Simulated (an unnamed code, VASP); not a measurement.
# Cross-check of AlAs between VASP and the unnamed code

Aim: how closely do two programs agree when they are given the same cell, functional and k mesh? The cell is taken from a series of runs on this material, whose earlier steps may have relaxed, scaled, displaced or heated it; both programs get it as it stands.

Method: plane waves, with VASP 6.6.1 beside it; LDA, in the unnamed code.

## (1) The structure

Symmetry: F-43m, No. 216, cubic system. The conventional cell has a = 5.629 Å, b = 5.629 Å, c = 5.629 Å, α = 90.00°, β = 90.00°, γ = 90.00°. Nearest to Al lie 4 As at 2.44 Å. Nearest to As lie 4 Al at 2.44 Å. Farther neighbours are not listed.

## (2) VASP: relaxation of cell and atoms, LDA

The relaxed volume is the usual yardstick between codes: in a stiff, nearly cubic crystal its relative difference is about their pressure difference at one cell divided by the bulk modulus.

Lines of VASP's logs that name or quote its potential files are left out.

INCAR reads:

```
SYSTEM = AlAs
PREC = Accurate
ENCUT = 500
EDIFF = 1E-07
NELM = 120
ISMEAR = 0
SIGMA = 0.01
LREAL = .FALSE.
ALGO = Normal
GGA = CA
NBANDS = 10
LORBIT = 11
LWAVE = .FALSE.
LCHARG = .FALSE.
ISIF = 3
IBRION = 2
NSW = 80
EDIFFG = -0.005
LASPH = .TRUE.
GGA_COMPAT = .FALSE.
NELMIN = 4
EFERMI = MIDGAP
```

POSCAR reads:

```
AlAs
1.0
    0.0000000000      2.8145440000      2.8145440000
    2.8145440000      0.0000000000      2.8145440000
    2.8145440000      2.8145440000      0.0000000000
Al As
1 1
Direct
    0.0000000000      0.0000000000      0.0000000000
    0.2500000000      0.2500000000      0.2500000000
```

KPOINTS reads:

```
Automatic mesh
0
Gamma
9 9 9
0 0 0
```

The projector-augmented-wave data sets are Al and As (LDA family, release 64).

Run with:

```bash
$ mpirun -np 1 vasp_std
```

Numbers of over 12 decimals in the logs are rounded to 6 here.

Log:

```text
[banner, memory and clock lines left out]
running    1 mpi-ranks, on    1 nodes
 distrk:  each k-point on    1 cores,    1 groups
 distr:  one band on    1 cores,    1 groups

 POSCAR found type information on POSCAR AlAs
 POSCAR found :  2 types and       2 ions
 LDA part: xc-table for (Slater(with rela. corr.)+CA(PZ))
 , standard interpolation
 POSCAR, INCAR and KPOINTS ok, starting setup
 FFT: planning ... GRIDC
 FFT: planning ... GRID_SOFT
 FFT: planning ... GRID
 WAVECAR not read
 entering main loop
       N       E                     dE             d eps       ncg     rms          rms(c)
DAV:   1     0.128667914228E+02    0.12867E+02   -0.29700E+03   708   0.584E+02
DAV:   2    -0.992902112379E+01   -0.22796E+02   -0.22118E+02   932   0.874E+01
DAV:   3    -0.108303749072E+02   -0.90135E+00   -0.90025E+00   886   0.186E+01
DAV:   4    -0.108365552816E+02   -0.61804E-02   -0.61800E-02   812   0.181E+00
DAV:   5    -0.108366395785E+02   -0.84297E-04   -0.84297E-04   852   0.202E-01    0.342E+00
DAV:   6    -0.105768719548E+02    0.25977E+00   -0.42634E-01   762   0.253E+00    0.193E+00
DAV:   7    -0.105186162591E+02    0.58256E-01   -0.19380E-01   802   0.180E+00    0.667E-01
DAV:   8    -0.105150834144E+02    0.35328E-02   -0.13690E-02   754   0.575E-01    0.904E-02
DAV:   9    -0.105150451196E+02    0.38295E-04   -0.73609E-04   756   0.149E-01    0.415E-02
DAV:  10    -0.105150562385E+02   -0.11119E-04   -0.34759E-05   794   0.323E-02    0.115E-02
DAV:  11    -0.105150576796E+02   -0.14411E-05   -0.28970E-06   846   0.989E-03    0.644E-03
DAV:  12    -0.105150573153E+02    0.36429E-06   -0.16163E-06   772   0.517E-03    0.124E-03
DAV:  13    -0.105150573188E+02   -0.35272E-08   -0.42548E-08   412   0.142E-03
   1 F= -.10515057E+02 E0= -.10515057E+02  d E =-.105151E+02
 curvature:   0.00 expect dE= 0.000E+00 dE for cont linesearch  0.000E+00
 trial: gam= 0.00000 g(F)=  0.116E-47 g(S)=  0.684E-03 ort = 0.000E+00 (trialstep = 0.100E+01)
 search vector abs. value=  0.684E-03
 bond charge predicted
       N       E                     dE             d eps       ncg     rms          rms(c)
DAV:   1    -0.105158504837E+02   -0.79317E-03   -0.14711E-02   748   0.565E-01    0.118E-01
DAV:   2    -0.105153498554E+02    0.50063E-03   -0.99104E-04   738   0.150E-01    0.572E-02
DAV:   3    -0.105152281587E+02    0.12170E-03   -0.43054E-04   762   0.886E-02    0.212E-02
DAV:   4    -0.105152204379E+02    0.77208E-05   -0.16971E-05   744   0.217E-02    0.127E-02
DAV:   5    -0.105152186516E+02    0.17863E-05   -0.24610E-06   812   0.766E-03    0.642E-03
DAV:   6    -0.105152186389E+02    0.12612E-07   -0.57855E-08   428   0.168E-03
   2 F= -.10515219E+02 E0= -.10515219E+02  d E =-.161320E-03
 trial-energy change:   -0.000161  1 .order   -0.000159   -0.000684    0.000367
 step:   0.6544(harm=  0.6509)  dis= 0.00000  next Energy=   -10.515282 (dE=-0.225E-03)
 bond charge predicted
       N       E                     dE             d eps       ncg     rms          rms(c)
DAV:   1    -0.105153568603E+02   -0.13821E-03   -0.17482E-03   744   0.195E-01    0.410E-02
DAV:   2    -0.105152970878E+02    0.59773E-04   -0.11739E-04   738   0.517E-02    0.198E-02
DAV:   3    -0.105152825122E+02    0.14576E-04   -0.51489E-05   762   0.306E-02    0.747E-03
DAV:   4    -0.105152815981E+02    0.91413E-06   -0.20126E-06   742   0.750E-03    0.447E-03
DAV:   5    -0.105152813817E+02    0.21644E-06   -0.29464E-07   752   0.265E-03    0.223E-03
DAV:   6    -0.105152813800E+02    0.16562E-08   -0.69451E-09   362   0.583E-04
   3 F= -.10515281E+02 E0= -.10515281E+02  d E =-.224061E-03
 curvature:  -0.33 expect dE=-0.254E-12 dE for cont linesearch -0.254E-12
 trial: gam=-0.00003 g(F)=  0.140E-47 g(S)=  0.780E-12 ort = 0.231E-07 (trialstep = 0.931E+00)
 search vector abs. value=  0.100E-09
 reached required accuracy - stopping structural energy minimisation
```

OUTCAR, selected parts (step 2):

```text
ion  position               nearest neighbor table
   1  0.000  0.000  0.000-   2 2.44   2 2.44   2 2.44   2 2.44
   2  0.250  0.250  0.250-   1 2.44   1 2.44   1 2.44   1 2.44

  LATTYP: Found a face centered cubic cell.
 ALAT       =     5.6290880000

 Subroutine GETGRP returns: Found 24 space group operations
 (whereof 24 operations were pure point group operations)

The static configuration has the point symmetry T_d .

 Found     35 irreducible k-points:

   k-points           NKPTS =     35   k-points in BZ     NKDIM =     35   number of bands    NBANDS=     10

   dimension x,y,z NGX =    30 NGY =   30 NGZ =   30
   dimension x,y,z NGXF=    60 NGYF=   60 NGZF=   60

   ENCUT  =  500.0 eV  36.75 Ry    6.06 a.u.   7.26  7.26  7.26*2*pi/ulx,y,z

   NELECT =       8.0000    total number of electrons

 k-points in reciprocal lattice and weights: Automatic mesh
   0.00000000  0.00000000  0.00000000       0.001
   0.11111111  0.00000000  0.00000000       0.011
   0.22222222  0.00000000  0.00000000       0.011
   0.33333333  0.00000000  0.00000000       0.011
   0.44444444  0.00000000  0.00000000       0.011
   0.11111111  0.11111111  0.00000000       0.008
   0.22222222  0.11111111  0.00000000       0.033
   0.33333333  0.11111111  0.00000000       0.033
   0.44444444  0.11111111  0.00000000       0.033
[...]
-0.33333333  0.44444444  0.11111111       0.033
  -0.33333333  0.44444444  0.22222222       0.033

 average (electrostatic) potential at core
       1 -74.2552       2 -52.8953

 E-fermi :   4.5814

 k-point     1 :       0.0000    0.0000    0.0000
  band No.  band energies     occupation
      1      -8.0756      2.00000
      2       3.8874      2.00000
      3       3.8874      2.00000
      4       3.8874      2.00000
      5       5.8681      0.00000
      6       8.1546      0.00000
      7       8.1546      0.00000
      8       8.1546      0.00000
      9      12.5835      0.00000
    ...

 k-point     2 :       0.1111    0.0000    0.0000
  band No.  band energies     occupation
      1      -7.9527      2.00000
      2       2.6543      2.00000
      3       3.7552      2.00000
      4       3.7552      2.00000
      5       6.5786      0.00000
      6       8.3874      0.00000
      7       8.3874      0.00000
      8       8.4279      0.00000
      9      12.3899      0.00000
    ...

 k-point     3 :       0.2222    0.0000    0.0000
  band No.  band energies     occupation
      1      -7.6047      2.00000
      2       0.8699      2.00000
      3       3.4743      2.00000
      4       3.4743      2.00000
      5       6.5273      0.00000
      6       8.7446      0.00000
      7       8.7446      0.00000
      8       9.8646      0.00000
      9      12.0912      0.00000
    ...

  Total        0.0000033      0.0000033      0.0000033     -0.0000000     -0.0000000     -0.0000000
  in kB        0.0001174      0.0001174      0.0001174     -0.0000000     -0.0000000     -0.0000000
  external PRESSURE =       0.0001174 kB  Pullay stress =       0.0000000 kB

  energy-cutoff  :      500.00
  volume of cell :       44.80
      direct lattice vectors                 reciprocal lattice vectors
    -0.000000000  2.818863873  2.818863873    -0.177376426  0.177376426  0.177376426
     2.818863873  0.000000000  2.818863873     0.177376426 -0.177376426  0.177376426
     2.818863873  2.818863873  0.000000000     0.177376426  0.177376426 -0.177376426

 POSITION                                       TOTAL-FORCE (eV/Angst)
 -----------------------------------------------------------------------------------
      0.00000      0.00000      0.00000         0.000000      0.000000      0.000000
      1.40943      1.40943      1.40943        -0.000000     -0.000000     -0.000000
 -----------------------------------------------------------------------------------
    total drift:                               -0.000000     -0.000000     -0.000000

  FREE ENERGIE OF THE ION-ELECTRON SYSTEM (eV)
  ---------------------------------------------------
  free  energy   TOTEN  =       -10.5152813800 eV

  energy  without entropy=      -10.5152813800  energy(sigma->0) =      -10.51528138

 reached required accuracy - stopping structural energy minimisation

 total charge
# of ion       s       p       d       tot
------------------------------------------
    1        0.412   0.379   0.000   0.791
    2        1.202   1.698   0.025   2.925
--------------------------------------------------
tot          1.614   2.078   0.025   3.716

[... 3 further parts left out ...]
```

CONTCAR:

```
AlAs
   1.00000000000000
    -0.0000000000000000    2.8188638733358538    2.8188638733358538
     2.8188638733358538    0.0000000000000000    2.8188638733358538
     2.8188638733358538    2.8188638733358538    0.0000000000000000
  Al              As
     1     1
Direct
     0.0000000000000000    0.0000000000000000    0.0000000000000000
     0.2500000000000000    0.2500000000000000    0.2500000000000000
```

## (3) the unnamed code: relaxation of cell and atoms, LDA

The unnamed code runs on its default PAW (the set named soft_2) files.

The same cell, functional (in two slightly different forms) and mesh now go to the unnamed code, which takes its cutoff from its data sets.

input.yaml reads:

```yaml
crystal:
  lattice:
    - [0.0, 2.8145444998, 2.8145444998]
    - [2.8145444998, 0.0, 2.8145444998]
    - [2.8145444998, 2.8145444998, 0.0]
  atoms:
    - { symbol: Al, position: [0.0, 0.0, 0.0] }
    - { symbol: As, position: [0.25, 0.25, 0.25] }
kpoints:
  mp_grid: { grid: [9, 9, 9] }
hamiltonian:
  xc: lda
scf:
  occupations: { method: fixed }
output:
  forces: true
  stress: true
  eigenvalues: true
relax:
  adjacent_minimum: "off"
  f_tol: 0.001
  max_steps: 60
  cell: { stress_tol: 0.01 }
```

Run with:

```bash
$ dft run input.yaml --threads 4 --pin off --max-ram 16384MiB --backend cpu --events-out ev --progress --plain --runs-dir out
```

Log:

```text
Engine: dft, aarch64-unknown-linux-gnu
Pseudopotentials: kind: paw
Pseudopotential: Al, paw, valence charge 3, recommended cutoff 420 eV (normal), Al.paw
Pseudopotential: As, paw, valence charge 15, recommended cutoff 420 eV (normal), As.paw
Functional definition: SPW92
  exchange = slater_x
  correlation = pw_c
Crystal: 2 atoms, lattice volume = 44.592 Å³
Basis set: ecut = 420 eV, 893 PW (Γ)
Bands: 13, of which v1, the nominal top of the filled ones, is band 9 counted from 1 (8 counted from 0)
Symmetry: 24 space group operations
Space group: F-43m (ITA 216), of the structure as read, at distance tolerance 3.5e-5 Å
k-points: 35 of 729 (time reversal used)
Non-local potential: Al, projectors of the file, l = 0: 2, l = 1: 2, l = 2: 1
Non-local potential: As, projectors of the file, l = 0: 2, l = 1: 2, l = 2: 3, l = 3: 1
PAW form: soft (Blöchl's): semilocal exchange-correlation on the pseudo side does not see the compensation charge
PAW frozen core: Al, regenerated for the run's functional, and the local potential with it (the file was generated under x = pbe(κ = 0.804, μ = 0.219515), c = pbe(β = 0.066725))
PAW frozen core: As, regenerated for the run's functional, and the local potential with it (the file was generated under x = pbe(κ = 0.804, μ = 0.219515), c = pbe(β = 0.066725))
PAW one-centre angular grid: Al, 110 points (default); XC on 64 Gauss nodes
PAW one-centre angular grid: As, 590 points (default); XC on 64 Gauss nodes
Initial density: superposition of atomic densities (neutral atoms: chi_scale 0, normalization atom), corrected by the library's trained network
Initial wavefunctions: pseudopotential atomic-orbital guess
Functional: x = slater, c = lda
SCF iter   1: F=—  HF=-5287.492259 eV  |F-HF|=—  |Δ(HF+E_count)|=         —  Δρ=3.99e-3  dr2=3.80e-3  ethr=1.77e-3  ⟨swp⟩=4.8  Hψ=2347  notcnv=0  defer=63
preconditioner: auto → none  [insulator: Δε(μ)=1.386 eV  Ē_g=9.945 eV  n_scr=14 (ndim 8)  ℏωp=15.7 eV  f_vac=0.004  ε∞_Penn≈3.5]
SCF iter   2: F=—  HF=-5287.491190 eV  |F-HF|=—  |Δ(HF+E_count)|=   1.07e-3  Δρ=2.01e-3  dr2=8.44e-4  ethr=2.11e-5  ⟨swp⟩=2.1  Hψ=831  notcnv=0  defer=64
SCF iter   3: F=—  HF=-5287.491085 eV  |F-HF|=—  |Δ(HF+E_count)|=   1.06e-4  Δρ=1.99e-4  dr2=2.68e-5  ethr=4.69e-6  ⟨swp⟩=1.6  Hψ=478  notcnv=0  defer=56
SCF iter   4: F=—  HF=-5287.491078 eV  |F-HF|=—  |Δ(HF+E_count)|=   6.43e-6  Δρ=2.89e-5  dr2=2.93e-7  ethr=1.49e-7  ⟨swp⟩=2.0  Hψ=564  notcnv=0
SCF iter   5: F=—  HF=-5287.491078 eV  |F-HF|=—  |Δ(HF+E_count)|=   1.12e-7  Δρ=8.69e-6  dr2=4.09e-8  ethr=1.63e-9  ⟨swp⟩=2.0  Hψ=770  notcnv=0
SCF iter   6: F=-5287.491078 eV  HF=-5287.491078 eV  |F-HF|=8.09e-9  |Δ(HF+E_count)|=   7.91e-8  Δρ=2.71e-6  dr2=3.57e-9  ethr=2.27e-10  ⟨swp⟩=6.0  Hψ=2143  notcnv=0
SCF 1 converged in 6 iterations: F = -5287.491078 eV  dr2 = 3.57e-9
  greatest PAW one-centre occupation: 0.999 electrons in one spin orbital (limit 2), on the As atom at site 1 (counted from 0), in its partial waves of l = 2
relax step   1: F+E_penalty+E_count = -5287.49107800 eV  Δ(F+E_penalty+E_count) = +0.000e0 eV  max|allowed force component| = 1.162e-16 eV/Å  Δτ_max = 0.0000 Å  P = +0.000 GPa  Ω = 44.592 Å³  (6 SCF iters, dr2 threshold 1.00e-7 eV, accepted)
Initial density: handed on by an earlier stage of this run
Initial wavefunctions: pseudopotential atomic-orbital guess (no wavefunctions were taken with the density)
iter 1 solved again at ethr=6.44e-8 eV; its pass at ethr=3.10e-3 eV (dr2=1.16e-5 eV) is discarded
SCF iter   1: F=—  HF=-5287.491079 eV  |F-HF|=—  |Δ(HF+E_count)|=         —  Δρ=2.27e-6  dr2=2.54e-9  ethr=6.44e-8  ⟨swp⟩=2.4  Hψ=3478  notcnv=0  defer=64
eigensolver tolerance schedule: the retry pair's looser diagonalisation over-reported the residual by 4572.79 of it (diagonalisation noise at 0.11 of the residual, at the tolerance the schedule requests for it); recorded, not acted on — ethr = c·dr2/N_el stays at c = 1.0e-1
preconditioner: auto → none  [insulator: Δε(μ)=1.394 eV  Ē_g=9.949 eV  n_scr=14 (ndim 8)  ℏωp=15.7 eV  f_vac=0.001  ε∞_Penn≈3.5]
SCF iter   2: F=—  HF=-5287.491078 eV  |F-HF|=—  |Δ(HF+E_count)|=   7.79e-7  Δρ=1.27e-6  dr2=3.86e-10  ethr=1.41e-11  ⟨swp⟩=2.5  Hψ=801  notcnv=0  defer=24
SCF iter   3: F=—  HF=-5287.491078 eV  |F-HF|=—  |Δ(HF+E_count)|=  1.09e-11  Δρ=6.00e-7  dr2=8.08e-11  ethr=2.14e-12  ⟨swp⟩=2.0  Hψ=770  notcnv=0  defer=24
SCF iter   4: F=—  HF=-5287.491078 eV  |F-HF|=—  |Δ(HF+E_count)|=  1.46e-11  Δρ=5.36e-8  dr2=1.94e-12  ethr=4.49e-13 (applied; sched 1.00e-12)  ⟨swp⟩=1.0  Hψ=455  notcnv=0  defer=24
SCF iter   5: F=-5287.491078 eV  HF=-5287.491078 eV  |F-HF|=9.09e-13  |Δ(HF+E_count)|=    0.00e0  Δρ=1.14e-8  dr2=5.22e-14  ethr=1.00e-12  ⟨swp⟩=6.5  Hψ=2142  notcnv=0
SCF 2 converged in 5 iterations: F = -5287.491078 eV  dr2 = 5.22e-14
relax step   2: F+E_penalty+E_count = -5287.49107801 eV  Δ(F+E_penalty+E_count) = -4.663e-9 eV  max|allowed force component| = 1.162e-16 eV/Å  Δτ_max = 0.0000 Å  P = +0.000 GPa  Ω = 44.592 Å³  stress off target by 3.87e-4 GPa  SCF on the basis re-selected at this cell (its energy is not comparable with the rows above)  (5 SCF iters)
basis re-selected at this cell: Δ(F+E_penalty+E_count) = -4.663e-9 eV, ΔP = -0.000 GPa vs the last step (what re-selecting the basis moved, of the pressure what is left beyond the Pulay correction that the steps carried, after the strain that the cell walked since its last selection, with what the two solves' SCF thresholds leave and, on support functions, any second-order correction that the steps lacked; it is no m [...]
SCF converged after 5 iterations
Free energy (F): -5287.491078 eV
Harris-Foulkes:  -5287.491078 eV  (|F-HF|=9.09e-13)
Internal energy: -5287.491078 eV  (E = F + TS)
E sigma→0 (E₀):  -5287.491078 eV
Fermi energy:    6.305439 eV
--- Per-component energies (eV) ---
  E_band       = -269.486675
  E_kinetic    = 127.806354
  E_local      = -2109.406249  (includes V_loc(G=0)·N_el)
  E_nonlocal   = -654.074460
  E_hartree    = 1126.696661
  E_xc         = -118.630427
  E_vxc        = -109.350838  (∫ρ·V_xc dr)
  E_paw        = -2197.473701  (= ΣΔE_a)
  E_vpaw       = 222.145194  (= ΣTr[D̂ρ^β])
  E_aug_tail   = 0.000003  (compensation charges beyond the density's cutoff)
  E_ewald      = -1464.540206
  E_core_change = 2.130947  (= ΣΔE_core)
  E_smearing   = -0.000000  (= −TS)
  E_closure    = -0.000000  (closes the sum)
  Σ components = -5287.491078   (vs F -5287.491078, Δ=0.00e0)
--- Forces (eV/Å), atoms counted from 1 ---
  atom   1  Al     0.00000000    -0.00000000    -0.00000000
  atom   2  As    -0.00000000     0.00000000    -0.00000000
  max |Σ_I F_I| component: 2.12e-16 eV/Å
--- Stress (GPa, compression-positive) ---
        0.000387       0.000000      -0.000000
       -0.000000       0.000387       0.000000
       -0.000000       0.000000       0.000387
  P = ⅓ Tr σ = 0.0004 GPa (0.004 kbar)
--- Band table (eV; the first three rows and the last of 35) ---
  k-point 0: bands = [... 5 lower, -5.6985, 6.3054, 6.3054, 6.3054, 8.2874, 10.6024, 10.6024, 10.6024]
  k-point 1: bands = [... 5 lower, -5.5755, 5.0701, 6.1737, 6.1737, 9.0049, 10.8352, 10.8352, 10.8708]
  k-point 2: bands = [... 5 lower, -5.2272, 3.2835, 5.8938, 5.8938, 8.9599, 11.1908, 11.1908, 12.3041]
  k-point 34: bands = [... 5 lower, -3.7205, 1.1840, 3.0061, 3.6886, 10.3562, 11.5214, 11.7330, 13.4862]
--- Relaxed structure (1 steps of the walk, 1 accepted, 1 SCFs on fresh bases) ---
  F+E_penalty+E_count = -5287.49107801 eV   max|allowed force component| = 1.162e-16 eV/Å   (the final SCF, on the basis selected at the relaxed cell)
  cell:  # Å, volume = 44.5917 Å³
    - [0.0, 2.8145444998, 2.8145444998]
    - [2.8145444998, 0.0, 2.8145444998]
    - [2.8145444998, 2.8145444998, 0.0]
  atoms:
    - { symbol: Al, position: [0.0, 0.0, 0.0] }
    - { symbol: As, position: [0.25, 0.25, 0.25] }
```

Run time: 1.4 s. Hardware: 4 threads of Arm Neoverse V1, shared host; peak memory 0.32 GiB.

Reading the cycles: dr2 is the Hartree energy of the density residual (eV), the measure of convergence; HF is the Harris–Foulkes estimate of the energy, which meets the free energy F at convergence.

## (4) Differences

Known differences besides the potentials themselves: the two LDA forms differ slightly; fixed occupations in the unnamed code, narrow Gaussian smearing in VASP; the data sets hold 18 valence electrons in the unnamed code (on its default PAW (the set named soft_2) files) and 8 in VASP; the cutoff is 420 eV in the unnamed code and 500 eV in VASP; VASP's log shows a relativistic correction to its local exchange, the unnamed code's none; the unnamed code adds a Pulay correction to the stress that steers its cell, VASP none. Total energies have different zeros and are not compared.

The two programs side by side:

```
                                         quantity  unnamed  VASP  difference
                                      volume (Å³)   44.59  44.80     -0.46 %
edge a after relaxation, in the typed setting (Å)   3.980  3.986     -0.15 %
```

## (5) Summary of results

```json
{"difference in volume (relaxation of cell and atoms, LDA)": "-0.46 %"}
```

In words: The difference in volume is -0.46 % (relaxation of cell and atoms, LDA), within the 1.2 % picked in this series as the mark of a large difference, as far as the stopping tolerances let one tell. The data sets hold unlike numbers of valence electrons (18 in the unnamed code and 8 in VASP), so part of the differences may come from the potentials. 1 further pair of this series is not shown here. Such differences can come from data sets, numerical settings and the points named under the comparisons, not from the functional's error against experiment.

[Lines on the potential files, build, host, timing and source positions are cut from VASP's logs without a mark.]

[Logs are printed without paths, hosts, clocks, repeated set-up lines and the standing remarks that a program may print on its own settings, such as how far it seeks lower states.]

[Hosts, paths, dates, database ids (printed as entryN), source tags and the programs' standing remarks are cut or masked in the printed files.]

[VASP runs that did not converge can be left out without a line of their own.]
